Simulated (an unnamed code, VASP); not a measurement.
# CaCl2 (Hydrophilite): VASP beside the unnamed code

Aim: how closely do two programs agree when they are given the same cell, functional and k mesh? The cell is taken from a series of runs on this material, whose earlier steps may have relaxed, scaled, displaced or heated it; both programs get it as it stands.

Method: plane waves, with VASP 6.6.1 beside it; HSE06, in unnamed-code development build.

### Step 1. Starting point

The structure is orthorhombic, space group Pnnm (No. 58). Conventional cell: a = 6.240 Å, b = 6.430 Å, c = 4.200 Å, α = 90.00°, β = 90.00°, γ = 90.00°. Nearest to Ca lie 6 Cl at 2.74 Å. Cl has 3 Ca at 2.74 Å nearest. Farther neighbours and most contacts between anions are not listed.

Coordinates:

```xyz
6
Lattice="6.2400 0.0000 0.0000 0.0000 6.4300 0.0000 0.0000 0.0000 4.2000" Properties=species:S:1:pos:R:3 pbc="T T T"
Ca    3.1200    3.2150    2.1000
Ca    0.0000    0.0000    0.0000
Cl    1.3291    5.2830    2.1000
Cl    4.9109    1.1470    2.1000
Cl    4.4491    4.3620    0.0000
Cl    1.7909    2.0680    0.0000
```

### Step 2. VASP: single point, HSE06

A single point takes one fixed geometry, so differences don't come from the geometry; what else differs is listed under the comparison.

Lines of VASP's logs that name or quote its potential files are left out.

The run reads the wave functions of an earlier VASP run, which isn't shown here.

File INCAR:

```
SYSTEM = CaCl2
PREC = Accurate
ENCUT = 400
EDIFF = 1E-06
NELM = 100
ISMEAR = 0
SIGMA = 0.01
LREAL = .FALSE.
ALGO = Normal
LHFCALC = .TRUE.
AEXX = 0.25
GGA = PE
HFSCREEN = 0.208
LASPH = .TRUE.
NBANDS = 30
PRECFOCK = Fast
LORBIT = 11
LWAVE = .FALSE.
LCHARG = .FALSE.
KPAR = 2
NCORE = 4
ISIF = 2
```

File POSCAR:

```
CaCl2
1.0
    6.2400000000      0.0000000000      0.0000000000
    0.0000000000      6.4300000000      0.0000000000
    0.0000000000      0.0000000000      4.2000000000
Ca Cl
2 4
Direct
    0.5000000000      0.5000000000      0.5000000000
    0.0000000000      0.0000000000      0.0000000000
    0.2129986645      0.8216100956      0.5000000000
    0.7870013355      0.1783899044      0.5000000000
    0.7129986645      0.6783899044      0.0000000000
    0.2870013355      0.3216100956      0.0000000000
```

File KPOINTS:

```
Automatic mesh
0
Gamma
3 2 3
0 0 0
```

PAW data sets: Ca_sv and Cl (PBE family, release 64).

Command:

```
> mpirun -np 8 vasp_std
```

Numbers of over 12 decimals in the logs are rounded to 6 here.

What it wrote:

```text
[banner, memory and clock lines left out]
running    8 mpi-ranks, on    1 nodes
 distrk:  each k-point on    4 cores,    2 groups
 distr:  one band on    4 cores,    1 groups

 POSCAR found type information on POSCAR CaCl
 POSCAR found :  2 types and       6 ions
 LDA part: xc-table for (Slater+PW92), standard interpolation
 found WAVECAR, reading the header
 POSCAR, INCAR and KPOINTS ok, starting setup
 FFT: planning ... GRIDC
 FFT: planning ... GRID_SOFT
 FFT: planning ... GRID
 reading WAVECAR
 the WAVECAR file was read successfully
 initial charge from wavefunction
 entering main loop
       N       E                     dE             d eps       ncg     rms          rms(c)
DAV:   1    -0.294442383833E+02   -0.29444E+02   -0.76813E-01   550   0.499E+00    0.105E+00
DAV:   2    -0.294527287768E+02   -0.84904E-02   -0.41423E-02   648   0.125E+00    0.577E-01
DAV:   3    -0.294494943801E+02    0.32344E-02   -0.40473E-03   578   0.448E-01    0.365E-01
DAV:   4    -0.294485748210E+02    0.91956E-03   -0.19498E-03   676   0.241E-01    0.232E-01
DAV:   5    -0.294483504648E+02    0.22436E-03   -0.51925E-04   802   0.110E-01    0.136E-01
DAV:   6    -0.294482706185E+02    0.79846E-04   -0.96459E-05   730   0.474E-02    0.756E-02
DAV:   7    -0.294482414111E+02    0.29207E-04   -0.26121E-05   634   0.255E-02    0.404E-02
DAV:   8    -0.294482317110E+02    0.97001E-05   -0.99272E-06   594   0.154E-02    0.227E-02
DAV:   9    -0.294482286792E+02    0.30318E-05   -0.31484E-06   544   0.102E-02    0.129E-02
DAV:  10    -0.294482278156E+02    0.86364E-06   -0.96851E-07   378   0.630E-03
   1 F= -.29448228E+02 E0= -.29448228E+02  d E =-.692099E-34
```

From OUTCAR (step 2):

```text
ion  position               nearest neighbor table
   1  0.500  0.500  0.500-   3 2.74   4 2.74   5 2.74   6 2.74   5 2.74   6 2.74
   2  0.000  0.000  0.000-   5 2.74   6 2.74   3 2.74   4 2.74   3 2.74   4 2.74
   3  0.213  0.822  0.500-   1 2.74   2 2.74   2 2.74
   4  0.787  0.178  0.500-   1 2.74   2 2.74   2 2.74
   5  0.713  0.678  0.000-   2 2.74   1 2.74   1 2.74
   6  0.287  0.322  0.000-   2 2.74   1 2.74   1 2.74

  LATTYP: Found a simple orthorhombic cell.
 ALAT       =     4.2000000000
 B/A-ratio  =     1.4857142857
 C/A-ratio  =     1.5309523810

 Subroutine GETGRP returns: Found  8 space group operations
 (whereof  4 operations were pure point group operations)

The static configuration has the point symmetry C_2h.
 The point group associated with its full space group is D_2h.

 Found      8 irreducible k-points:

   k-points           NKPTS =      8   k-points in BZ     NKDIM =     18   number of bands    NBANDS=     30

   dimension x,y,z NGX =    42 NGY =   42 NGZ =   28
   dimension x,y,z NGXF=    84 NGYF=   84 NGZF=   56

   ENCUT  =  400.0 eV  29.40 Ry    5.42 a.u.  10.18 10.49  6.85*2*pi/ulx,y,z

   NELECT =      48.0000    total number of electrons

 k-points in reciprocal lattice and weights: Automatic mesh
   0.00000000  0.00000000  0.00000000       0.056
   0.33333333  0.00000000  0.00000000       0.111
   0.00000000  0.50000000  0.00000000       0.056
   0.33333333  0.50000000  0.00000000       0.111
   0.00000000  0.00000000  0.33333333       0.111
   0.33333333  0.00000000  0.33333333       0.222
   0.00000000  0.50000000  0.33333333       0.111
   0.33333333  0.50000000  0.33333333       0.222

  exchange ACFDT corr.  =         0.00000000  see jH, gK, PRB 81, 115126

 average (electrostatic) potential at core
       1 -42.8404       2 -42.8404       3 -89.7690       4 -89.7690       5 -89.7690
       6 -89.7690

 E-fermi :  -1.3430

 k-point     1 :       0.0000    0.0000    0.0000
  band No.  band energies     occupation
    ...
     20      -2.6417      2.00000
     21      -1.8984      2.00000
     22      -1.6150      2.00000
     23      -1.5755      2.00000
     24      -1.4271      2.00000
     25       5.5188      0.00000
     26       5.5866      0.00000
     27       6.3387      0.00000
     28       6.6900      0.00000
     29       6.8302      0.00000
    ...

 k-point     2 :       0.3333    0.0000    0.0000
  band No.  band energies     occupation
    ...
     20      -2.4188      2.00000
     21      -2.1981      2.00000
     22      -2.0683      2.00000
     23      -1.7177      2.00000
     24      -1.5459      2.00000
     25       5.9111      0.00000
     26       6.0234      0.00000
     27       6.7756      0.00000
     28       6.8935      0.00000
     29       7.0282      0.00000
    ...

 k-point     3 :       0.0000    0.5000    0.0000
  band No.  band energies     occupation
    ...
     20      -2.5823      2.00000
     21      -2.2580      2.00000
     22      -2.2580      2.00000
     23      -1.7395      2.00000
     24      -1.7395      2.00000
     25       6.0385      0.00000
     26       6.0385      0.00000
     27       6.9934      0.00000
     28       6.9934      0.00000
     29       7.0986      0.00000
    ...

  Total        1.0408992      0.9359098      0.7120808      0.0000000      0.0000000      0.0000000
  in kB        9.8963352      8.8981505      6.7700987      0.0000000      0.0000000      0.0000000
  external PRESSURE =       8.5215281 kB  Pullay stress =       0.0000000 kB

  energy-cutoff  :      400.00
  volume of cell :      168.52
      direct lattice vectors                 reciprocal lattice vectors
     6.240000000  0.000000000  0.000000000     0.160256410  0.000000000  0.000000000
     0.000000000  6.430000000  0.000000000     0.000000000  0.155520995  0.000000000
     0.000000000  0.000000000  4.200000000     0.000000000  0.000000000  0.238095238

 POSITION                                       TOTAL-FORCE (eV/Angst)
 -----------------------------------------------------------------------------------
      3.12000      3.21500      2.10000         0.000000     -0.000000      0.000000
      0.00000      0.00000      0.00000         0.000000     -0.000000      0.000000
      1.32911      5.28295      2.10000         0.036904     -0.017287      0.000000
      4.91089      1.14705      2.10000        -0.036904      0.017287      0.000000
      4.44911      4.36205      0.00000         0.036904      0.017287     -0.000000
      1.79089      2.06795      0.00000        -0.036904     -0.017287      0.000000
 -----------------------------------------------------------------------------------
    total drift:                               -0.000001      0.000001     -0.000000

  FREE ENERGIE OF THE ION-ELECTRON SYSTEM (eV)
  ---------------------------------------------------
  free  energy   TOTEN  =       -29.4482278156 eV

  energy  without entropy=      -29.4482278156  energy(sigma->0) =      -29.44822782

 total charge
# of ion       s       p       d       tot
------------------------------------------
    1        2.022   5.861   0.177   8.060
    2        2.022   5.861   0.177   8.060
    3        1.583   3.613   0.000   5.196
    4        1.583   3.613   0.000   5.196
    5        1.583   3.613   0.000   5.196
    6        1.583   3.613   0.000   5.196
--------------------------------------------------
tot         10.379  26.173   0.353  36.904

[... 3 further parts left out ...]
```

The run ends at a pressure of 0.85 GPa, with forces up to 0.041 eV/Å.

[end of part 1 of 2]

[Lines on the potential files, build, host, timing and source positions are cut from VASP's logs without a mark.]

[Logs are printed without paths, hosts, clocks, repeated set-up lines and the standing remarks that a program may print on its own settings, such as how far it seeks lower states.]

[Hosts, paths, dates, database ids (printed as entryN), source tags and the programs' standing remarks are cut or masked in the printed files.]

[VASP runs that did not converge can be left out without a line of their own.]
